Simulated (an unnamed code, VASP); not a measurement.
**Bi2TeSO: VASP beside the unnamed code**

One calculation is typed for both programs; each brings its own data sets and cutoff. How far apart do they land? The cell is invented: As first built, before any earlier steps moved the atoms: it takes the Bi2TeO2 structure with some of its atoms replaced by other elements, volume scaled by an estimate. It may not be a known or stable phase. The cell comes out of the VASP series on this material, whose earlier steps may have relaxed, scaled or displaced it; both programs get it as it stands.

Method: plane waves, with VASP 6.6.1 beside it; single point at BLYP and band structure at BLYP, in the unnamed code.

## (1) The starting structure

It takes space group P1 (No. 1, triclinic). The conventional cell has a = 4.430 Å, b = 5.594 Å, c = 7.160 Å, α = 80.24°, β = 71.98°, γ = 83.96°. Bi has 2 O at 2.19 to 2.97 Å and 2 S at 2.73 to 3.04 Å and 2 Te at 3.04 to 3.76 Å and 1 Bi at 3.79 Å nearest. Nearest to Bi lie 1 O at 2.15 Å and 2 S at 2.74 to 3.06 Å and 2 Te at 3.11 to 3.47 Å. Te has 4 Bi at 3.04 to 3.76 Å nearest. Nearest to S lie 4 Bi at 2.73 to 3.06 Å. Nearest to O lie 2 Bi at 2.15 to 2.19 Å. As first built, before any earlier steps moved the atoms: sites of the Bi2TeO2 structure (space group 5) filled with other elements, volume scaled by an estimate. Farther neighbours and most contacts between anions are not listed.

## (2) the unnamed code: single point, BLYP

The unnamed code runs on its default PAW (the set named soft_2) files.

A single point gives forces, pressure and levels at one fixed geometry, so differences don't come from the geometry; what else differs is listed under the comparison.

Input file input.yaml:

```yaml
crystal:
  lattice:
    - [3.7338181568, -4.1157878398, 0.6431546745]
    - [2.9539728281, 3.3008283664, -0.0787490907]
    - [-2.7004977216, -0.3985183535, 6.6193827669]
  atoms:
    - { symbol: Bi, position: [0.7698583177, 0.6161188311, 0.3460162403] }
    - { symbol: Bi, position: [0.4406374781, 0.3155757562, 0.7043641905] }
    - { symbol: Te, position: [0.7785398456, 0.055873763, 0.9728709669] }
    - { symbol: S, position: [0.2629869164, 0.7111319679, 0.4493680661] }
    - { symbol: O, position: [0.7304304421, 0.305760682, 0.5293905361] }
hamiltonian:
  xc: blyp
  pseudopotentials: { kind: paw }
kpoints:
  mp_grid: { grid: [5, 7, 4] }
scf:
  occupations: { method: gaussian, width: 0.05 }
  n_extra_bands: 5
output:
  forces: true
  stress: true
  eigenvalues: true
```

Started as:

```console
dft run input.yaml --threads 2 --pin off --max-ram 4608MiB --backend cpu --events-out ev --progress --plain --runs-dir out
```

Numbers of over 12 decimals in the logs are rounded to 6 here.

What it wrote:

```text
scf.n_extra_bands = 5 over 29 filled bands (N_el = 58.0): the run solves 34 bands
Engine: dft, aarch64-unknown-linux-gnu
Pseudopotentials: kind: paw
Pseudopotential: Bi, paw, valence charge 15, recommended cutoff 420 eV (normal), Bi.paw
Pseudopotential: Te, paw, valence charge 16, recommended cutoff 420 eV (normal), Te.paw
Pseudopotential: S, paw, valence charge 6, recommended cutoff 420 eV (normal), S.paw
Pseudopotential: O, paw, valence charge 6, recommended cutoff 420 eV (normal), O.paw
Functional definition: BLYP
  parameter beta = 0.0042
  parameter a = 0.04918
  parameter b = 0.132
  parameter c = 0.2533
  parameter d = 0.349
  exchange = b88_x(beta = beta)
  correlation = lyp_c(a = a, b = b, c = c, d = d)
Crystal: 5 atoms, lattice volume = 166.043 Å³
Basis set: ecut = 420 eV, 3245 PW (Γ), exchange–correlation on 80×60×96 points (8 copies of the dense FFT grid, shifted against one another)
Bands: 34, of which v1, the nominal top of the filled ones, is band 29 counted from 1 (28 counted from 0)
Symmetry: 1 space group operations
Space group: P1 (ITA 1), of the structure as read, at distance tolerance 5.5e-5 Å
k-points: 71 of 140 (time reversal used)
Non-local potential: Bi, projectors of the file, l = 0: 2, l = 1: 2, l = 2: 2, l = 3: 2
Non-local potential: Te, projectors of the file, l = 0: 2, l = 1: 2, l = 2: 2, l = 3: 2
Non-local potential: S, projectors of the file, l = 0: 2, l = 1: 2, l = 2: 2
Non-local potential: O, projectors of the file, l = 0: 2, l = 1: 2, l = 2: 1
PAW form: soft (Blöchl's): semilocal exchange-correlation on the pseudo side does not see the compensation charge
PAW frozen core: Bi, regenerated for the run's functional, and the local potential with it (the file was generated under x = pbe(κ = 0.804, μ = 0.219515), c = pbe(β = 0.066725))
PAW frozen core: Te, regenerated for the run's functional, and the local potential with it (the file was generated under x = pbe(κ = 0.804, μ = 0.219515), c = pbe(β = 0.066725))
PAW frozen core: S, regenerated for the run's functional, and the local potential with it (the file was generated under x = pbe(κ = 0.804, μ = 0.219515), c = pbe(β = 0.066725))
PAW frozen core: O, regenerated for the run's functional, and the local potential with it (the file was generated under x = pbe(κ = 0.804, μ = 0.219515), c = pbe(β = 0.066725))
PAW one-centre angular grid: Bi, 590 points (default); XC on 64 Gauss nodes
PAW one-centre angular grid: Te, 590 points (default); XC on 64 Gauss nodes
PAW one-centre angular grid: S, 110 points (default); XC on 64 Gauss nodes
PAW one-centre angular grid: O, 110 points (default); XC on 64 Gauss nodes
Initial density: superposition of atomic densities (neutral atoms: chi_scale 0, normalization atom), corrected by the library's trained network
Initial wavefunctions: pseudopotential atomic-orbital guess
Functional: x = b88, c = lyp
SCF iter   1: F=—  HF=-33324.001191 eV  |F-HF|=—  |Δ(HF+E_count)|=         —  Δρ=9.44e-3  dr2=1.54e-1  ethr=1.77e-3  ⟨swp⟩=7.2  Hψ=11139  notcnv=0
preconditioner: auto → Resta (q_TF=auto, 2.290 Å⁻¹)  ε∞=4.8  [insulator: Δε(μ)=1.393 eV  Ē_g=7.517 eV  σ=0.050 eV  W_gap=1.00  n_scr=34 (ndim 8)  ℏωp=14.7 eV  f_vac=0.147  D(μ)=0.00/eV (n_scr^D=0)  ε∞_Penn≈4.8]
SCF iter   2: F=—  HF=-33323.974877 eV  |F-HF|=—  |Δ(HF+E_count)|=   2.63e-2  Δρ=5.21e-3  dr2=4.73e-2  ethr=2.66e-4  ⟨swp⟩=2.5  Hψ=4314  notcnv=0  defer=71
SCF iter   3: F=—  HF=-33323.967884 eV  |F-HF|=—  |Δ(HF+E_count)|=   6.99e-3  Δρ=1.67e-3  dr2=4.67e-3  ethr=8.15e-5  ⟨swp⟩=2.0  Hψ=3618  notcnv=0  defer=71
SCF iter   4: F=—  HF=-33323.967353 eV  |F-HF|=—  |Δ(HF+E_count)|=   5.31e-4  Δρ=6.15e-4  dr2=8.54e-4  ethr=8.04e-6  ⟨swp⟩=2.0  Hψ=2833  notcnv=0  defer=71
SCF iter   5: F=—  HF=-33323.967379 eV  |F-HF|=—  |Δ(HF+E_count)|=   2.56e-5  Δρ=1.27e-4  dr2=4.97e-5  ethr=1.47e-6  ⟨swp⟩=2.0  Hψ=3180  notcnv=0  defer=71
SCF iter   6: F=—  HF=-33323.967318 eV  |F-HF|=—  |Δ(HF+E_count)|=   6.05e-5  Δρ=3.23e-5  dr2=4.08e-6  ethr=8.57e-8  ⟨swp⟩=2.0  Hψ=3095  notcnv=0  defer=71
SCF iter   7: F=—  HF=-33323.967321 eV  |F-HF|=—  |Δ(HF+E_count)|=   2.80e-6  Δρ=1.10e-5  dr2=6.08e-7  ethr=7.03e-9  ⟨swp⟩=2.3  Hψ=3544  notcnv=0  defer=71
SCF iter   8: F=-33323.967321 eV  HF=-33323.967321 eV  |F-HF|=8.01e-9  |Δ(HF+E_count)|=   1.51e-7  Δρ=4.60e-6  dr2=8.12e-8  ethr=1.72e-10  ⟨swp⟩=11.0  Hψ=12243  notcnv=0
SCF 1 converged in 8 iterations: F = -33323.967321 eV  dr2 = 8.12e-8
  greatest PAW one-centre occupation: 0.999 electrons in one spin orbital (limit 2), on the Te atom at site 2 (counted from 0), in its partial waves of l = 2
SCF converged after 8 iterations
Free energy (F): -33323.967321 eV
Harris-Foulkes:  -33323.967321 eV  (|F-HF|=8.01e-9)
Internal energy: -33323.967321 eV  (E = F + TS)
E sigma→0 (E₀):  -33323.967321 eV
Fermi energy:    6.146386 eV
--- Per-component energies (eV) ---
  E_band       = -638.728921
  E_kinetic    = 1062.055709
  E_local      = -6101.380565  (includes V_loc(G=0)·N_el)
  E_nonlocal   = 883.752101
  E_hartree    = 2531.421597
  E_xc         = -588.387273
  E_vxc        = -560.299613  (∫ρ·V_xc dr)
  E_paw        = -26835.490776  (= ΣΔE_a)
  E_vpaw       = -985.716261  (= ΣTr[D̂ρ^β])
  E_aug_tail   = 0.001136  (compensation charges beyond the density's cutoff)
  E_ewald      = -4275.762421
  E_core_change = -0.176830  (= ΣΔE_core)
  E_smearing   = -0.000000  (= −TS)
  E_closure    = 0.000000  (closes the sum)
  Σ components = -33323.967321   (vs F -33323.967321, Δ=0.00e0)
--- Forces (eV/Å), atoms counted from 1 ---
  atom   1  Bi    -0.05031984    -0.04261311     0.02063673
  atom   2  Bi     0.05469273    -0.05134268    -0.03145216
  atom   3  Te    -0.00178300     0.02989273     0.00290713
  atom   4  S      0.00054505     0.00175410     0.00948954
  atom   5  O     -0.00311046     0.06228787    -0.00157238
  max |Σ_I F_I| component: 2.45e-5 eV/Å
--- Stress (GPa, compression-positive) ---
       -0.138999      -0.013069       0.099060
       -0.013069      -0.097867      -0.010949
        0.099059      -0.010948      -0.127058
  P = ⅓ Tr σ = -0.1213 GPa (-1.213 kbar)
--- Band table (eV; the first three rows and the last of 71) ---
  k-point 0: bands = [... 25 lower, 4.2056, 4.5484, 4.8754, 5.2553, 7.5653, 7.9863, 8.3559, 8.8875, ... 1 higher]
  k-point 1: bands = [... 25 lower, 4.1950, 4.5271, 4.9790, 5.3543, 7.5376, 7.8925, 7.9628, 8.5899, ... 1 higher]
  k-point 2: bands = [... 25 lower, 4.1901, 4.6252, 5.0617, 5.4518, 7.2711, 7.4939, 7.8998, 8.7909, ... 1 higher]
  k-point 70: bands = [... 25 lower, 4.2460, 4.7704, 5.0796, 5.1344, 7.2705, 7.7654, 8.3961, 8.6948, ... 1 higher]
```

The job ended after 37 s (2 threads of Arm Neoverse N1, shared host; peak memory 0.57 GiB).

Reading the cycles: dr2 is the Hartree energy of the density residual (eV), the measure of convergence; HF is the Harris–Foulkes estimate of the energy, which meets the free energy F at convergence.

The run ends at a pressure of -0.12 GPa, with forces up to 0.081 eV/Å.

## (3) VASP: single point, BLYP

The same cell, functional (in two slightly different forms), mesh and smearing now go to VASP, with its own data sets and cutoff.

Lines of VASP's logs that name or quote its potential files are left out.

Input file INCAR:

```
SYSTEM = Bi2TeSO
PREC = Accurate
ENCUT = 520
EDIFF = 1E-06
NELM = 100
ISMEAR = 0
SIGMA = 0.05
LREAL = .FALSE.
ALGO = Normal
GGA = B5
ALDAX = 1
AGGAX = 1
AGGAC = 1
ALDAC = 0
NBANDS = 30
LORBIT = 11
LWAVE = .FALSE.
LCHARG = .TRUE.
ISIF = 2
LELF = .TRUE.
LVHAR = .TRUE.
```

Input file POSCAR:

```
Bi2TeSO
1.0
    3.7338181568     -4.1157878398      0.6431546745
    2.9539728281      3.3008283664     -0.0787490907
   -2.7004977216     -0.3985183535      6.6193827669
Bi Te S O
2 1 1 1
Direct
    0.7698583177      0.6161188311      0.3460162403
    0.4406374781      0.3155757562      0.7043641905
    0.7785398456      0.0558737630      0.9728709669
    0.2629869164      0.7111319679      0.4493680661
    0.7304304421      0.3057606820      0.5293905361
```

Input file KPOINTS:

```
Automatic mesh
0
Gamma
5 7 4
0 0 0
```

The projector-augmented-wave data sets are Bi_d, Te, S and O (PBE family, release 64).

Started as:

```console
mpirun -np 2 vasp_std
```

What it wrote:

```text
[banner, memory and clock lines left out]
running    2 mpi-ranks, on    1 nodes
 distrk:  each k-point on    2 cores,    1 groups
 distr:  one band on    1 cores,    2 groups

 POSCAR found type information on POSCAR BiTeS O
 POSCAR found :  4 types and       5 ions
|                                                                             |
|               ----> ADVICE to this user running VASP <----                  |
|                                                                             |
|     You enforced a specific xc type in the INCAR file but a different       |
|     [... a line on the potential file left out ...]
|     I HOPE YOU KNOW WHAT YOU ARE DOING!                                     |
|                                                                             |

 LDA part: xc-table for (Slater(with rela. corr.)+VWN5), standard interpolation
 POSCAR, INCAR and KPOINTS ok, starting setup
 FFT: planning ... GRIDC
 FFT: planning ... GRID_SOFT
 FFT: planning ... GRID
 WAVECAR not read
 entering main loop
       N       E                     dE             d eps       ncg     rms          rms(c)
DAV:   1     0.487005476675E+03    0.48701E+03   -0.22867E+04  4260   0.158E+03
DAV:   2     0.394186557801E+02   -0.44759E+03   -0.43025E+03  4646   0.412E+02
DAV:   3    -0.211260422518E+02   -0.60545E+02   -0.58419E+02  5548   0.167E+02
DAV:   4    -0.239060088436E+02   -0.27800E+01   -0.27633E+01  4858   0.389E+01
DAV:   5    -0.240245855451E+02   -0.11858E+00   -0.11855E+00  5796   0.818E+00    0.111E+01
DAV:   6    -0.202908367122E+02    0.37337E+01   -0.15037E+01  6834   0.381E+01    0.597E+00
DAV:   7    -0.201321649418E+02    0.15867E+00   -0.25743E+00  4332   0.105E+01    0.345E+00
DAV:   8    -0.201517682240E+02   -0.19603E-01   -0.71415E-01  4686   0.444E+00    0.185E+00
DAV:   9    -0.201458736775E+02    0.58945E-02   -0.60547E-02  6666   0.246E+00    0.735E-01
DAV:  10    -0.201427385907E+02    0.31351E-02   -0.26855E-02  5000   0.135E+00    0.205E-01
DAV:  11    -0.201433151757E+02   -0.57659E-03   -0.65079E-03  4978   0.434E-01    0.102E-01
DAV:  12    -0.201435749885E+02   -0.25981E-03   -0.65435E-04  5342   0.176E-01    0.487E-02
DAV:  13    -0.201436025768E+02   -0.27588E-04   -0.10632E-04  5354   0.105E-01    0.172E-02
DAV:  14    -0.201436053529E+02   -0.27761E-05   -0.48888E-05  4674   0.406E-02    0.646E-03
DAV:  15    -0.201436062955E+02   -0.94266E-06   -0.21097E-06  3328   0.114E-02
   1 F= -.20143606E+02 E0= -.20143606E+02  d E =-.858073E-16
```

From OUTCAR (step 3):

```text
ion  position               nearest neighbor table
   1  0.770  0.616  0.346-   5 2.19   4 2.73   3 3.04   4 3.04   3 3.76   2 3.79
   2  0.441  0.316  0.704-   5 2.15   4 2.74   4 3.06   3 3.11   3 3.47   1 3.79
   3  0.779  0.056  0.973-   1 3.04   2 3.11   2 3.47   1 3.76
   4  0.263  0.711  0.449-   1 2.73   2 2.74   1 3.04   2 3.06
   5  0.730  0.306  0.529-   2 2.15   1 2.19

  LATTYP: Found a triclinic cell.
 ALAT       =     6.7608624349
 B/A-ratio  =     0.8274346090
 C/A-ratio  =     1.4072711571
 COS(alpha) =     0.0296684595
 COS(beta)  =     0.4822460946
 COS(gamma) =     0.7585170640

 Subroutine GETGRP returns: Found  1 space group operations
 (whereof  1 operations were pure point group operations)

The static configuration has the point symmetry C_1 .

 Found     71 irreducible k-points:

   k-points           NKPTS =     71   k-points in BZ     NKDIM =     71   number of bands    NBANDS=     30

   dimension x,y,z NGX =    42 NGY =   36 NGZ =   54
   dimension x,y,z NGXF=    84 NGYF=   72 NGZF=  108

   ENCUT  =  520.0 eV  38.22 Ry    6.18 a.u.  10.40  8.24 13.31*2*pi/ulx,y,z

   NELECT =      48.0000    total number of electrons

 k-points in reciprocal lattice and weights: Automatic mesh
   0.00000000  0.00000000  0.00000000       0.007
   0.20000000 -0.00000000  0.00000000       0.014
   0.40000000 -0.00000000  0.00000000       0.014
   0.00000000  0.14285714 -0.00000000       0.014
   0.20000000  0.14285714  0.00000000       0.014
   0.40000000  0.14285714  0.00000000       0.014
  -0.40000000  0.14285714  0.00000000       0.014
  -0.20000000  0.14285714 -0.00000000       0.014
  -0.00000000  0.28571429  0.00000000       0.014
[...]
-0.40000000  0.42857143  0.50000000       0.014
  -0.20000000  0.42857143  0.50000000       0.014

 average (electrostatic) potential at core
       1-108.1388       2-108.1163       3 -90.1084       4 -87.2909       5 -71.4544

 E-fermi :   3.4735

 k-point     1 :       0.0000    0.0000    0.0000
  band No.  band energies     occupation
    ...
     20       1.4280      2.00000
     21       1.9249      2.00000
     22       2.2707      2.00000
     23       2.5969      2.00000
     24       2.9763      2.00000
     25       5.2890      0.00000
     26       5.7113      0.00000
     27       6.0837      0.00000
     28       6.6239      0.00000
     29       7.2263      0.00000
    ...

 k-point     2 :       0.2000   -0.0000    0.0000
  band No.  band energies     occupation
    ...
     20       1.5559      2.00000
     21       1.9304      2.00000
     22       2.2297      2.00000
     23       2.6657      2.00000
     24       3.0074      2.00000
     25       5.3051      0.00000
     26       5.7256      0.00000
     27       6.0816      0.00000
     28       6.5099      0.00000
     29       7.2228      0.00000
    ...

 k-point     3 :       0.4000   -0.0000    0.0000
  band No.  band energies     occupation
    ...
     20       1.5346      2.00000
     21       1.6681      2.00000
     22       2.7428      2.00000
     23       2.8256      2.00000
     24       3.1009      2.00000
     25       5.2646      0.00000
     26       5.7941      0.00000
     27       5.9282      0.00000
     28       6.4554      0.00000
     29       6.9090      0.00000
    ...

  Total        0.0081355      0.0151620     -0.0056122     -0.0153709     -0.0012240      0.0203122
  in kB        0.0785003      0.1463004     -0.0541529     -0.1483166     -0.0118107      0.1959961
  external PRESSURE =       0.0568826 kB  Pullay stress =       0.0000000 kB

  energy-cutoff  :      520.00
  volume of cell :      166.04
      direct lattice vectors                 reciprocal lattice vectors
     3.733818157 -4.115787840  0.643154674     0.131399885 -0.116480589  0.046594289
     2.953972828  3.300828366 -0.078749091     0.162533959  0.159310359  0.075899930
    -2.700497722 -0.398518353  6.619382767    -0.010833495  0.013212800  0.147447239

 POSITION                                       TOTAL-FORCE (eV/Angst)
 -----------------------------------------------------------------------------------
      3.76009     -1.27276      2.73703        -0.001292     -0.004015      0.002215
      0.67533     -1.05261      4.92100         0.000152     -0.001418      0.001629
      0.44474     -3.40758      6.93613        -0.003051      0.003676     -0.002438
      1.86909      1.08584      3.08768         0.001364     -0.002456      0.001777
      2.20089     -2.20801      3.94994         0.002827      0.004214     -0.003184
 -----------------------------------------------------------------------------------
    total drift:                               -0.000019      0.001369      0.000094

  FREE ENERGIE OF THE ION-ELECTRON SYSTEM (eV)
  ---------------------------------------------------
  free  energy   TOTEN  =       -20.1436062955 eV

  energy  without entropy=      -20.1436062955  energy(sigma->0) =      -20.14360630

 total charge
# of ion       s       p       d       tot
------------------------------------------
    1        1.612   1.006   9.970  12.588
    2        1.593   1.044   9.973  12.609
    3        1.395   1.982   0.011   3.388
    4        1.364   2.339   0.000   3.703
    5        1.573   3.361   0.000   4.934
--------------------------------------------------
tot          7.536   9.732  19.954  37.222

[... 3 further parts left out ...]
```

The gap is read on the k-mesh alone, so it is an upper bound where the band edges lie off the mesh. The PAW data sets were made with PBE, which is usual practice but a small mismatch for other functionals.

## (4) Side by side

Known differences besides the PAW data sets themselves: the data sets hold 58 valence electrons in the unnamed code (default PAW (the set named soft_2) files) and 48 in VASP; the cutoff is 420 eV in the unnamed code and 520 eV in VASP; the unnamed code makes its cores anew for this functional, VASP keeps those of its PBE data sets; VASP leaves aspherical gradient terms in its spheres out (LASPH is not set), the unnamed code keeps them; VASP's log shows a relativistic correction to its local exchange, the unnamed code's none. Total energies have different zeros and are not compared.

The two programs side by side:

| quantity | unnamed code | VASP | difference |
| --- | --- | --- | --- |
| pressure (GPa) | -0.12 | 0.01 | -0.13 |
| gap on the k mesh (eV) | 1.343 | 1.343 | 0.000 |

At this near-relaxed geometry the largest component of a force difference is 58 meV/Å. The unnamed code's pressure holds a Pulay correction of 0.12 GPa; VASP's holds none.

## (5) What moves the difference

The difference is large enough to ask for its cause, so further runs change the set-up of one program at a time, as the table lists.

| run | r.m.s. force difference (meV/Å) |
| --- | --- |
| as above | 32 |
| cores kept as stored, as VASP does | 32 |
| unnamed code's larger PAW set (cutoff 900 eV) | 26 |

Wall times of the further runs, in the table's order: the unnamed code 37 s and the unnamed code 2.5 min, on 2 threads of Arm Neoverse N1, shared host.

(Continued in part 2 of 2.)

[Lines on the potential files, build, host, timing and source positions are cut from VASP's logs without a mark.]

[Logs are printed without paths, hosts, clocks, repeated set-up lines and the standing remarks that a program may print on its own settings, such as how far it seeks lower states.]

[Hosts, paths, dates, database ids (printed as entryN), source tags and the programs' standing remarks are cut or masked in the printed files.]
